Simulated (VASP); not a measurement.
# GaSb: structure and properties in VASP, part 5 of 5

Aim: relax GaSb, then compute properties on the relaxed cell. The start is a computed cell from the Materials Project.

VASP 6.6.1; optB86b-vdW; plane waves and PAW (Ga_d, Sb).

So far, gap on the k-mesh (eV): step 9 (volume scan with optB86b-vdW) 0.239; step 10 (volume scale 0.96) 0.0854.

## (13) Volume scan with optB86b-vdW (run 5)

Contents of INCAR:

```
SYSTEM = GaSb
PREC = Accurate
ENCUT = 400
EDIFF = 1E-06
NELM = 100
ISMEAR = 0
SIGMA = 0.05
LREAL = .FALSE.
ALGO = Normal
GGA = MK
AGGAC = 0
LUSE_VDW = .TRUE.
PARAM1 = 0.1234
PARAM2 = 1
LASPH = .TRUE.
NBANDS = 15
LORBIT = 11
LWAVE = .FALSE.
LCHARG = .FALSE.
KPAR = 2
ISIF = 2
```

Contents of POSCAR:

```
GaSb
1.0
    0.0000000000      3.1015818934      3.1015818934
    3.1015818934      0.0000000000      3.1015818934
    3.1015818934      3.1015818934      0.0000000000
Ga Sb
1 1
Direct
    0.0000000000      0.0000000000      0.0000000000
    0.7500000000      0.7500000000      0.7500000000
```

Contents of KPOINTS:

```
Automatic mesh
0
Gamma
6 6 6
0 0 0
```

PAW data sets: Ga_d and Sb (PBE family, release 64).

On the command line:

```console
$ mpirun -np 2 vasp_std
```

The program printed:

```text
[... set-up lines as in an earlier step ...]
 entering main loop
       N       E                     dE             d eps       ncg     rms          rms(c)
DAV:   1     0.754956471416E+02    0.75496E+02   -0.75555E+03   496   0.125E+03
DAV:   2     0.331110759357E+01   -0.72185E+02   -0.70089E+02   536   0.263E+02
DAV:   3    -0.204550025254E+01   -0.53566E+01   -0.53441E+01   592   0.623E+01
DAV:   4    -0.213455705396E+01   -0.89057E-01   -0.89045E-01   578   0.897E+00
[...]
DAV:  10    -0.207769361524E+01   -0.28116E-04   -0.30870E-05   586   0.383E-02    0.884E-03
DAV:  11    -0.207770772818E+01   -0.14113E-04   -0.16885E-05   529   0.311E-02    0.513E-03
DAV:  12    -0.207770826838E+01   -0.54020E-06   -0.84798E-07   540   0.833E-03
   1 F= -.20777083E+01 E0= -.20775297E+01  d E =-.357089E-03
```

It took 35 s on 2 MPI ranks of AMD EPYC 7R43, shared host; peak memory 0.63 GiB; 68 s of CPU time.

OUTCAR, selected parts (step 13):

```text
  Total       -0.3447221     -0.3447221     -0.3447221     -0.0000000      0.0000000     -0.0000000
  in kB       -9.2555013     -9.2555013     -9.2555013     -0.0000000      0.0000000     -0.0000000
  external PRESSURE =      -9.2555013 kB  Pullay stress =       0.0000000 kB

 POSITION                                       TOTAL-FORCE (eV/Angst)
 -----------------------------------------------------------------------------------
      0.00000      0.00000      0.00000         0.000000      0.000000      0.000000
      4.65237      4.65237      4.65237        -0.000000     -0.000000     -0.000000
 -----------------------------------------------------------------------------------
    total drift:                               -0.000001     -0.000001     -0.000001

  FREE ENERGIE OF THE ION-ELECTRON SYSTEM (eV)
  ---------------------------------------------------
  free  energy   TOTEN  =        -2.0777082684 eV

  energy  without entropy=       -2.0773511797  energy(sigma->0) =       -2.07752972

[... 1 part as in an earlier step ...]

[... 2 further parts left out ...]
[key lines of the parts left out:]
E-fermi :   4.3916
```

The pressure falls from 0.00 to -0.93 GPa.

The run ends at a pressure of -0.93 GPa.

## (14) Volume scan with optB86b-vdW (run 6)

INCAR is that of step 13.

Contents of POSCAR:

```
GaSb
1.0
    0.0000000000      3.1217225999      3.1217225999
    3.1217225999      0.0000000000      3.1217225999
    3.1217225999      3.1217225999      0.0000000000
Ga Sb
1 1
Direct
    0.0000000000      0.0000000000      0.0000000000
    0.7500000000      0.7500000000      0.7500000000
```

KPOINTS is that of step 13.

On the command line:

```console
$ mpirun -np 2 vasp_std
```

The program printed:

```text
[... set-up lines as in an earlier step ...]
 entering main loop
       N       E                     dE             d eps       ncg     rms          rms(c)
DAV:   1     0.797053923813E+02    0.79705E+02   -0.76284E+03   496   0.124E+03
DAV:   2     0.359565234302E+01   -0.76110E+02   -0.73562E+02   564   0.275E+02
DAV:   3    -0.201173108007E+01   -0.56074E+01   -0.55958E+01   550   0.623E+01
DAV:   4    -0.212227616555E+01   -0.11055E+00   -0.11053E+00   607   0.984E+00
[...]
DAV:  10    -0.206903879959E+01   -0.33170E-04   -0.32881E-05   614   0.390E-02    0.847E-03
DAV:  11    -0.206905197419E+01   -0.13175E-04   -0.16065E-05   480   0.307E-02    0.506E-03
DAV:  12    -0.206905254872E+01   -0.57454E-06   -0.88247E-07   582   0.821E-03
   1 F= -.20690525E+01 E0= -.20688740E+01  d E =-.357089E-03
```

It took 38 s on 2 MPI ranks; peak memory 0.65 GiB.

OUTCAR, selected parts (step 14):

```text
  Total       -0.6633857     -0.6633857     -0.6633857     -0.0000000      0.0000000      0.0000000
  in kB      -17.4688287    -17.4688287    -17.4688287     -0.0000000      0.0000000      0.0000000
  external PRESSURE =     -17.4688287 kB  Pullay stress =       0.0000000 kB

 POSITION                                       TOTAL-FORCE (eV/Angst)
 -----------------------------------------------------------------------------------
      0.00000      0.00000      0.00000        -0.000000     -0.000000     -0.000000
      4.68258      4.68258      4.68258         0.000000      0.000000      0.000000
 -----------------------------------------------------------------------------------
    total drift:                               -0.000001     -0.000001     -0.000001

  FREE ENERGIE OF THE ION-ELECTRON SYSTEM (eV)
  ---------------------------------------------------
  free  energy   TOTEN  =        -2.0690525487 eV

  energy  without entropy=       -2.0686954600  energy(sigma->0) =       -2.06887400

[... 1 part as in an earlier step ...]

[... 2 further parts left out ...]
[key lines of the parts left out:]
E-fermi :   4.2046
```

The pressure falls from -0.93 to -1.75 GPa.

The run ends at a pressure of -1.75 GPa.

## (15) Volume scan with optB86b-vdW (run 7)

A prediction first. A parabola through the 6 pressures of evenly scaled cells so far, P = 0.00 -47.8 t +87 t² GPa with t = ln(V/V₁) and V₁ the volume at scale 1, gives -2.50 GPa at t = +0.0583.

INCAR is that of step 14.

Contents of POSCAR:

```
GaSb
1.0
    0.0000000000      3.1416067195      3.1416067195
    3.1416067195      0.0000000000      3.1416067195
    3.1416067195      3.1416067195      0.0000000000
Ga Sb
1 1
Direct
    0.0000000000      0.0000000000      0.0000000000
    0.7500000000      0.7500000000      0.7500000000
```

KPOINTS is that of step 14.

On the command line:

```console
$ mpirun -np 2 vasp_std
```

The program printed:

```text
[... set-up lines as in an earlier step ...]
 entering main loop
       N       E                     dE             d eps       ncg     rms          rms(c)
DAV:   1     0.795401541068E+02    0.79540E+02   -0.77060E+03   480   0.122E+03
DAV:   2     0.383503261811E+01   -0.75705E+02   -0.73518E+02   543   0.276E+02
DAV:   3    -0.200227728271E+01   -0.58373E+01   -0.58205E+01   592   0.646E+01
DAV:   4    -0.210430585656E+01   -0.10203E+00   -0.10202E+00   571   0.957E+00
[...]
DAV:  10    -0.205466913008E+01   -0.38790E-04   -0.37652E-05   592   0.391E-02    0.738E-03
DAV:  11    -0.205468006590E+01   -0.10936E-04   -0.14235E-05   543   0.306E-02    0.485E-03
DAV:  12    -0.205468074546E+01   -0.67956E-06   -0.10054E-06   541   0.769E-03
   1 F= -.20546807E+01 E0= -.20545022E+01  d E =-.357091E-03
```

Wall time 37 s (2 MPI ranks); peak memory 0.64 GiB; 72 s of CPU time.

From OUTCAR (step 15):

```text
  Total       -0.9608707     -0.9608707     -0.9608707      0.0000000      0.0000000     -0.0000000
  in kB      -24.8250471    -24.8250471    -24.8250471      0.0000000      0.0000000     -0.0000000
  external PRESSURE =     -24.8250471 kB  Pullay stress =       0.0000000 kB

 POSITION                                       TOTAL-FORCE (eV/Angst)
 -----------------------------------------------------------------------------------
      0.00000      0.00000      0.00000         0.000000     -0.000000     -0.000000
      4.71241      4.71241      4.71241        -0.000000      0.000000      0.000000
 -----------------------------------------------------------------------------------
    total drift:                               -0.000001     -0.000001     -0.000001

  FREE ENERGIE OF THE ION-ELECTRON SYSTEM (eV)
  ---------------------------------------------------
  free  energy   TOTEN  =        -2.0546807455 eV

  energy  without entropy=       -2.0543236543  energy(sigma->0) =       -2.05450220

[... 1 part as in an earlier step ...]

[... 2 further parts left out ...]
[key lines of the parts left out:]
E-fermi :   4.0251
```

The pressure falls from -1.75 to -2.48 GPa. The parabola predicted -2.50 GPa, -0.01 GPa off.

## (16) The series together

Times are for 2 MPI ranks of AMD EPYC 7R43, shared host. Results by setting:

```csv
no.,volume scale,energy above the lowest point (meV/atom),pressure (GPa),time,memory (GiB)
1,0.94,18.76,3.304,27 s,0.58
2,0.96,8.59,2.043,26 s,0.58
3,0.98,2.44,1.033,26 s,0.58
4,1,0,-0.002762,26 s,0.58
5,1.02,1.19,-0.9256,35 s,0.63
6,1.04,5.52,-1.747,38 s,0.65
7,1.06,12.7,-2.483,37 s,0.64
```

## (17) Fit for optB86b-vdW

This step: Birch-Murnaghan fit, optB86b-vdW; plane waves and PAW (VASP 6.6.1).

No new run; the numbers come from the runs before.

This step gave:

```
pressure derivative of the bulk modulus : 3.128
r.m.s. error of the fit                 : 3.42e-5 eV/atom
minimum inside the sampled range        : yes
bulk modulus                            : 46.99 GPa
equilibrium volume of the fit           : 29.35 Å³/atom
```

Energy above the fitted minimum against volume:

```csv
volume (Å³/atom),energy above the fitted minimum (eV/atom)
27.50,0.0187
28.08,0.00857
28.67,0.00242
29.25,-1.8e-5
29.84,0.00117
30.42,0.00550
31.01,0.0127
```

The fitted volume lies +0.34 % from the relaxed one. At a finite cutoff and mesh the minimum of the energy and the zero of the stress don't quite coincide, and the relaxation stops at a threshold.

## (18) Summary of results

| Quantity | Value |
| --- | --- |
| relaxed volume | 29.25 Å³/atom |
| relaxed conventional cell a, b, c | 6.162, 6.162, 6.162 Å |
| space group after relaxing, within 0.02 Å | F-43m (No. 216) |
| band gap | none; the bands touch or overlap by little |
| DOS at the Fermi level | 0 states/eV/cell |
| highest zone-centre mode | 215 cm⁻¹ |
| bulk modulus from the fit | 47.0 GPa |
| volume from the fit | 29.4 Å³/atom |

With optB86b-vdW, GaSb relaxes to 29.25 Å³/atom in space group F-43m (held by the symmetry of the run), has valence and conduction bands that touch or overlap by little (a semimetal, or a small gap that this level closes) and has a bulk modulus of 47.0 GPa. Bands along the symmetry lines (optB86b-vdW): Of the bands kept, 1 crosses the Fermi level on this path. Vibrations at Γ (optB86b-vdW): The highest mode in this list at Γ, 214.6 cm⁻¹, has its largest share on Ga (64 % of the kinetic energy). Spin-orbit coupling is left out, and with elements this heavy it would split and shift bands near the edges, and it can change the kind of a small gap. Modes at Γ alone can't show that the crystal is stable at other wave vectors, and the LO-TO splitting is not included. No search among competing phases was made, and a listed structure need not be the one stable at ambient conditions. All values are for a static lattice at zero temperature.

[Lines on the potential files, build, host, timing and source positions are cut from VASP's logs without a mark.]

[Logs are printed without paths, hosts, clocks, repeated set-up lines and the standing remarks that a program may print on its own settings, such as how far it seeks lower states.]

[Hosts, paths, dates, database ids (printed as entryN), source tags and the programs' standing remarks are cut or masked in the printed files.]

[A measured line is paired with the nearest computed mode of its activity, which favours agreement.]

[In band tables of VASP the shares of atoms and orbitals are scaled to a sum of 1 inside the atoms' spheres.]
